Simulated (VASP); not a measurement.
# LuCo3B2 in VASP: relaxation of cell and atoms with r2SCAN

Aim: the relaxation of cell and atoms of LuCo3B2 with r2SCAN.

All numbers are computed with VASP 6.6.1; they aren't measurements. Logs are shortened: lines on timing, memory, paths and dates and some standing lists are left out, and cuts for length are marked.

### 1 The cell of the first run

The typed cell holds 6 atoms: a = 5.032 Å, b = 5.032 Å, c = 3.080 Å, α = 90.00°, β = 90.00°, γ = 120.00°.

### 2 Relaxation of cell and atoms, r2SCAN

File POSCAR:

```
LuCo3B2
1.0
    5.0322810000      0.0000000000      0.0000000000
   -2.5161400000      4.3580830000      0.0000000000
    0.0000000000      0.0000000000      3.0798490000
Lu B Co
1 2 3
Direct
    0.0000000000      0.0000000000      0.0000000000
    0.3333000000      0.6667000000      0.0000000000
    0.6666000000      0.3333000000      0.0000000000
    0.5000000000      0.0000000000      0.5000000000
    0.5000000000      0.5000000000      0.5000000000
    0.0000000000      0.5000000000      0.5000000000
```

File INCAR.step1:

```
ALGO = Normal
EDIFF = 1E-4
ENCUT = 600
GGA = PE
ISMEAR = 0
LASPH = T
LCHARG = F
LREAL = F
LWAVE = T
NELM = 100
PREC = Accurate
SIGMA = 0.1
```

File INCAR.step2:

```
ALGO = Normal
EDIFF = 1E-6
EDIFFG = -0.01
ENCUT = 600
IBRION = 2
ISIF = 3
ISMEAR = 0
ISTART = 1
LASPH = T
LCHARG = F
LMIXTAU = T
LREAL = F
LWAVE = F
METAGGA = R2SCAN
NELM = 100
NSW = 60
PREC = Accurate
SIGMA = 0.1
```

File KPOINTS:

```
k-points
0
Gamma
  4 4 6
```

Potentials or basis: VASP PAW PBE potentials, release 64 (Lu, B, Co).

Run with:

```sh
$ cat potpaw_PBE.64/Lu/POTCAR potpaw_PBE.64/B/POTCAR potpaw_PBE.64/Co/POTCAR > POTCAR
$ cp INCAR.step1 INCAR
$ mpirun -np 1 vasp_std > vasp.out
$ cp INCAR.step2 INCAR
$ mpirun -np 1 vasp_std > vasp.out
```

OUTCAR:

```text
EDIFF = 1E-6
   EDIFFG = -0.01
   ENCUT = 600
   IBRION = 2
   ISIF = 3
   ISMEAR = 0
   ISTART = 1
   LASPH = T
   LREAL = F
   METAGGA = R2SCAN
   NELM = 100
   NSW = 60
   PREC = Accurate

 ion  position               nearest neighbor table
   1  0.000  0.000  0.000-   2 2.91   3 2.91   3 2.91   2 2.91   3 2.91   2 2.91   6 2.95   6 2.95
                             6 2.95   6 2.95   4 2.95   4 2.95   4 2.95   4 2.95   5 2.95   5 2.95
   2  0.333  0.667  0.000-   4 2.12   4 2.12   6 2.12   6 2.12   5 2.12   5 2.12   1 2.91   1 2.91
                             1 2.91
   3  0.667  0.333  0.000-   5 2.12   5 2.12   4 2.12   4 2.12   6 2.12   6 2.12   1 2.91   1 2.91
                             1 2.91
   4  0.500  0.000  0.500-   3 2.12   3 2.12   2 2.12   2 2.12   5 2.52   5 2.52   6 2.52   6 2.52
                             1 2.95   1 2.95   1 2.95   1 2.95
   5  0.500  0.500  0.500-   3 2.12   3 2.12   2 2.12   2 2.12   4 2.52   4 2.52   6 2.52   6 2.52
                             1 2.95   1 2.95   1 2.95   1 2.95
   6  0.000  0.500  0.500-   2 2.12   2 2.12   3 2.12   3 2.12   5 2.52   5 2.52   4 2.52   4 2.52
                             1 2.95   1 2.95   1 2.95   1 2.95

  LATTYP: Found a hexagonal cell.
 ALAT       =     5.0322810000
 C/A-ratio  =     0.6120184862

  Lattice vectors:

 A1 = (   5.0322810000,   0.0000000000,   0.0000000000)
 A2 = (  -2.5161400000,   4.3580830000,   0.0000000000)
 A3 = (   0.0000000000,   0.0000000000,   3.0798490000)

Analysis of symmetry for initial positions (statically):
=====================================================================
 Subroutine PRICEL returns:
 Original cell was already a primitive cell.

 Routine SETGRP: Setting up the symmetry group for a
 hexagonal supercell.

 Subroutine GETGRP returns: Found  4 space group operations
 (whereof  4 operations were pure point group operations)
 out of a pool of 24 trial point group operations.

The static configuration has the point symmetry C_2v.

Analysis of symmetry for dynamics (positions and initial velocities):
=====================================================================
 Subroutine PRICEL returns:
 Original cell was already a primitive cell.

 Routine SETGRP: Setting up the symmetry group for a
 hexagonal supercell.

 Subroutine GETGRP returns: Found  4 space group operations
 (whereof  4 operations were pure point group operations)
 out of a pool of 24 trial point group operations.

The dynamic configuration has the point symmetry C_2v.

 Subroutine INISYM returns: Found  4 space group operations
 (whereof  4 operations are pure point group operations),
 and found     1 'primitive' translations

----------------------------------------------------------------------------------------

                                     Primitive cell

  volume of cell :      67.5445

  direct lattice vectors                    reciprocal lattice vectors
     5.032281000  0.000000000  0.000000000     0.198717043  0.114729320  0.000000000
    -2.516140000  4.358083000  0.000000000     0.000000000  0.229458686  0.000000000
     0.000000000  0.000000000  3.079849000     0.000000000  0.000000000  0.324691243

  length of vectors
     5.032281000  5.032280590  3.079849000     0.229458668  0.229458686  0.324691243

  position of ions in fractional coordinates (direct lattice)
     0.000000000  0.000000000  0.000000000
     0.333300000  0.666700000  0.000000000
     0.666600000  0.333300000  0.000000000
     0.500000000  0.000000000  0.500000000
     0.500000000  0.500000000  0.500000000
     1.000000000  0.500000000  0.500000000

  ion indices of the primitive-cell ions
   primitive index   ion index
                 1           1
                 2           2
                 3           3
                 4           4
                 5           5
                 6           6

----------------------------------------------------------------------------------------

 KPOINTS: k-points

Automatic generation of k-mesh.
 Grid dimensions read from file:
 generate k-points for:    4    4    6

 Generating k-lattice:

  Cartesian coordinates                     Fractional coordinates (reciprocal lattice)
     0.049679261  0.028682330  0.000000000     0.250000000 -0.000000000  0.000000000
     0.000000000  0.057364672  0.000000000     0.000000000  0.250000000  0.000000000
     0.000000000  0.000000000  0.054115207     0.000000000  0.000000000  0.166666667

  Length of vectors
     0.057364667  0.057364672  0.054115207

  Shift w.r.t. Gamma in fractional coordinates (k-lattice)
     0.000000000  0.000000000  0.000000000

 Subroutine IBZKPT returns following result:
 ===========================================

 Found     28 irreducible k-points:

 Following reciprocal coordinates:
            Coordinates               Weight
  0.000000  0.000000  0.000000      1.000000
  0.250000 -0.000000  0.000000      4.000000
  0.000000  0.250000  0.000000      2.000000
  0.500000 -0.000000  0.000000      2.000000
  0.000000  0.500000  0.000000      1.000000
  0.250000  0.250000  0.000000      4.000000
[... 16 lines left out ...]
  0.250000 -0.000000  0.500000      4.000000
  0.000000  0.250000  0.500000      2.000000
 [... further k-points ...]
   k-points           NKPTS =     28   k-points in BZ     NKDIM =     28   number of bands    NBANDS=     34
   number of dos      NEDOS =    301   number of ions     NIONS =      6
   total plane-waves  NPLWV =  44800
   dimension x,y,z NGX =    40 NGY =   40 NGZ =   28
   dimension x,y,z NGXF=    80 NGYF=   80 NGZF=   56
   ions per type =               1   2   3
   NGX,Y,Z   is equivalent  to a cutoff of  13.21, 13.21, 15.11 a.u.
   NGXF,Y,Z  is equivalent  to a cutoff of  26.43, 26.43, 30.23 a.u.
 SYSTEM =  unknown system
   PREC   = accura    normal or accurate (medium, high low for compatibility)
   ISTART =      1    job   : 0-new  1-cont  2-samecut
   ICHARG =      0    charge: 1-file 2-atom 10-const
   ISPIN  =      1    spin polarized calculation?
   LNONCOLLINEAR =      F non collinear calculations
   LSORBIT =      F    spin-orbit coupling
   LASPH  =      T    aspherical Exc in radial PAW
   ENCUT  =  600.0 eV  44.10 Ry    6.64 a.u.  10.05 10.05  6.15*2*pi/ulx,y,z
   NELM   =    100;   NELMIN=  2; NELMDL=  0     # of ELM steps
   EDIFF  = 0.1E-05   stopping-criterion for ELM
   LREAL  =      F    real-space projection
   EDIFFG = -.1E-01   stopping-criterion for IOM
   NSW    =     60    number of steps for IOM
   IBRION =      2    ionic relax: 0-MD 1-quasi-New 2-CG
   NFREE  =      1    steps in history (QN), initial steepest desc. (CG)
   ISIF   =      3    stress and relaxation
   ISYM   =      2    0-nonsym 1-usesym 2-fastsym
   POTIM  = 0.5000    time-step for ionic-motion
   TEBEG  =    0.0;   TEEND  =   0.0 temperature during run
   PSTRESS=    0.0 pullay stress
   NELECT =      58.0000    total number of electrons
   NUPDOWN=      -1.0000    fix difference up-down
   EMIN   =  10.00;   EMAX   =-10.00  energy-range for DOS
   EFERMI =   0.00;   METHOD = LEGACY
   ISMEAR =     0;   SIGMA  =   0.10  broadening in eV -4-tet -1-fermi 0-gaus
   EFERMI_NEDOS =   21; number of points for ismear=-14 and -15
   IALGO  =     38    algorithm
   IMIX   =      4    mixing-type and parameters
     AMIX     =   0.40;   BMIX     =  1.00
     AMIX_MAG =   1.60;   BMIX_MAG =  1.00
  volume/ion in A,a.u.               =      11.26        75.97
  Fermi-wavevector in a.u.,A,eV,Ry     =   1.556040  2.940490 32.943270  2.421262
  Thomas-Fermi vector in A             =   2.659894
   LORBIT       =      0    0 simple, 1 ext, 2 COOP (PROOUT), +10 PAW based schemes
   METAGGA = R2SCAN    functional components
   LHFCALC =     F    Hartree Fock is set to
   AEXX    =    0.0000 exact exchange contribution
   IVDW    =     0    specifies the selected vdW correction
   LEPSILON=     F    determine dielectric tensor
   LRPA    =     F    only Hartree local field effects (RPA)
 conjugate gradient relaxation of ions
 non-spin polarized calculation
 Gauss-broadening in eV      SIGMA  =   0.10
  energy-cutoff  :      600.00
  volume of cell :       67.54
 maximum number of plane-waves:      2272
   NGX = 21   NGY = 21   NGZ = 13

--------------------------------------- Ionic step        1  -------------------------------------------

 number of electron      58.0000025 magnetization

 Free energy of the ion-electron system (eV)
  ---------------------------------------------------
  ext. energy  EPLUGINS =         0.00000000
  ---------------------------------------------------
  free energy    TOTEN  =       -94.83987194 eV

  energy without entropy =      -94.82027896  energy(sigma->0) =      -94.83007545

------------------------ aborting loop because EDIFF is reached ----------------------------------------

  FORCE on cell =-STRESS in cart. coord.  units (eV):
  Direction    XX          YY          ZZ          XY          YZ          ZX
  --------------------------------------------------------------------------------------
  -------------------------------------------------------------------------------------
  Total       -6.1036197     -6.1033163     -7.1694502     -0.0000007      0.0000000      0.0000000
  in kB     -144.7798894   -144.7726930   -170.0617447     -0.0000166      0.0000000      0.0000000
  external PRESSURE =    -153.2047757 kB  Pullay stress =       0.0000000 kB
[... 101 lines left out ...]
  FREE ENERGIE OF THE ION-ELECTRON SYSTEM (eV)
  ---------------------------------------------------
  free  energy   TOTEN  =       -95.1012292134 eV

  energy  without entropy=      -95.0823893156  energy(sigma->0) =      -95.09180926

[... ionic steps 4 to 7 ...]

--------------------------------------- Ionic step        8  -------------------------------------------

 number of electron      57.9999977 magnetization

------------------------ aborting loop because EDIFF is reached ----------------------------------------
[... 75 lines left out ...]
--------------------------------------- Ionic step       10  -------------------------------------------

 number of electron      57.9999977 magnetization

 Free energy of the ion-electron system (eV)
  ---------------------------------------------------
  ext. energy  EPLUGINS =         0.00000000
  ---------------------------------------------------
  free energy    TOTEN  =       -95.10472126 eV

  energy without entropy =      -95.08257566  energy(sigma->0) =      -95.09364846

 E-fermi :   7.8607     XC(G=0): -14.4259

 val. band max:        7.8305490052   @ k =   0.0000   0.0000   0.1667
 cond. band min:       7.8611598145   @ k =   0.2500  -0.0000   0.3333
 fundamental gap:      0.0306108093
 Fermi energy:         7.8606729027

 k-point     1 :       0.0000    0.0000    0.0000
  band No.  band energies     occupation
      1     -49.0390      2.00000
      2     -19.1070      2.00000
      3     -19.1070      2.00000
      4     -18.7313      2.00000
      5      -3.9265      2.00000
      6       1.4077      2.00000
[... 877 lines left out ...]
     33       9.1648      0.00000
     34      12.6351      0.00000

 [... further k-points ...]

------------------------ aborting loop because EDIFF is reached ----------------------------------------

  FORCE on cell =-STRESS in cart. coord.  units (eV):
  Direction    XX          YY          ZZ          XY          YZ          ZX
  --------------------------------------------------------------------------------------
  -------------------------------------------------------------------------------------
  Total       -0.0149781     -0.0150547     -0.0315457     -0.0000000      0.0000000      0.0000000
  in kB       -0.3843553     -0.3863213     -0.8095004     -0.0000000      0.0000000      0.0000000
  external PRESSURE =      -0.5267257 kB  Pullay stress =       0.0000000 kB
[... 21 lines left out ...]
  FREE ENERGIE OF THE ION-ELECTRON SYSTEM (eV)
  ---------------------------------------------------
  free  energy   TOTEN  =       -95.1047212617 eV

  energy  without entropy=      -95.0825756638  energy(sigma->0) =      -95.09364846

 reached required accuracy - stopping structural energy minimisation
```

It took 25 min on 1 thread of Intel Xeon 6975P-C (Granite Rapids), shared host; peak memory 0.28 GiB.

Results:

| Item | Value |
| --- | --- |
| Free energy | -95.1047 eV |
| Relaxed volume | 10.41 Å³/atom |
| Relaxed cell | a = 4.929 Å, b = 4.929 Å, c = 2.967 Å, α = 90.00°, β = 90.00°, γ = 120.00° |
| Space group after relaxing (to 0.1 Å) | P6/mmm (No. 191) |
| Energy gained by relaxing | 44.1 meV/atom |
| Ionic steps | 10 |
| Pressure after relaxing | -0.1 GPa |
| Band gap on the k mesh | zero (bands 29 and 30 overlap by 0.87 eV) |

The path:
| step | energy change (eV) | largest force (eV/Å) | pressure (GPa) | volume (Å³) |
| --- | --- | --- | --- | --- |
| 1 | 0.0000 | 0.0014 | -15.32 | 67.54 |
| 2 | 0.0598 | 0.0014 | 22.61 | 57.56 |
| 3 | -0.2614 | 0.0015 | -0.40 | 62.54 |
| 4 | -0.2615 | 0.0015 | 0.02 | 62.42 |
| 5 | -0.2613 | 0.0015 | 0.40 | 62.32 |
| 6 | -0.2638 | 0.0009 | 0.41 | 62.33 |
| 7 | -0.2646 | 0.0008 | 0.41 | 62.33 |
| 8 | -0.2647 | 0.0003 | -0.57 | 62.59 |
| 9 | -0.2649 | 0.0004 | -0.16 | 62.48 |
| 10 | -0.2648 | 0.0006 | -0.05 | 62.44 |

Final structure:
```yaml
crystal:
  lattice:
    - [4.92919, 0.00000, 0.00000]
    - [-2.46460, 4.26883, 0.00000]
    - [0.00000, 0.00000, 2.96722]
  atoms:
    - { symbol: Lu, position: [0.99999, 0.00000, 0.00000] }
    - { symbol: B, position: [0.33331, 0.66667, 0.00000] }
    - { symbol: B, position: [0.66664, 0.33333, 0.00000] }
    - { symbol: Co, position: [0.50000, 0.00000, 0.50000] }
    - { symbol: Co, position: [0.49999, 0.50001, 0.50000] }
    - { symbol: Co, position: [0.99998, 0.49999, 0.50000] }
```

Caveat: the k points lie up to 0.37 Å⁻¹ apart in the final cell, too coarse for converged energies and pressures of a metal; the PAW data sets were made with another functional, which shifts forces and pressure a little; spin-orbit coupling is left out, which moves the levels of the heavy elements; the run has no spin polarisation.

The gap in the log of VASP goes by the Fermi energy; the results here count the filled bands.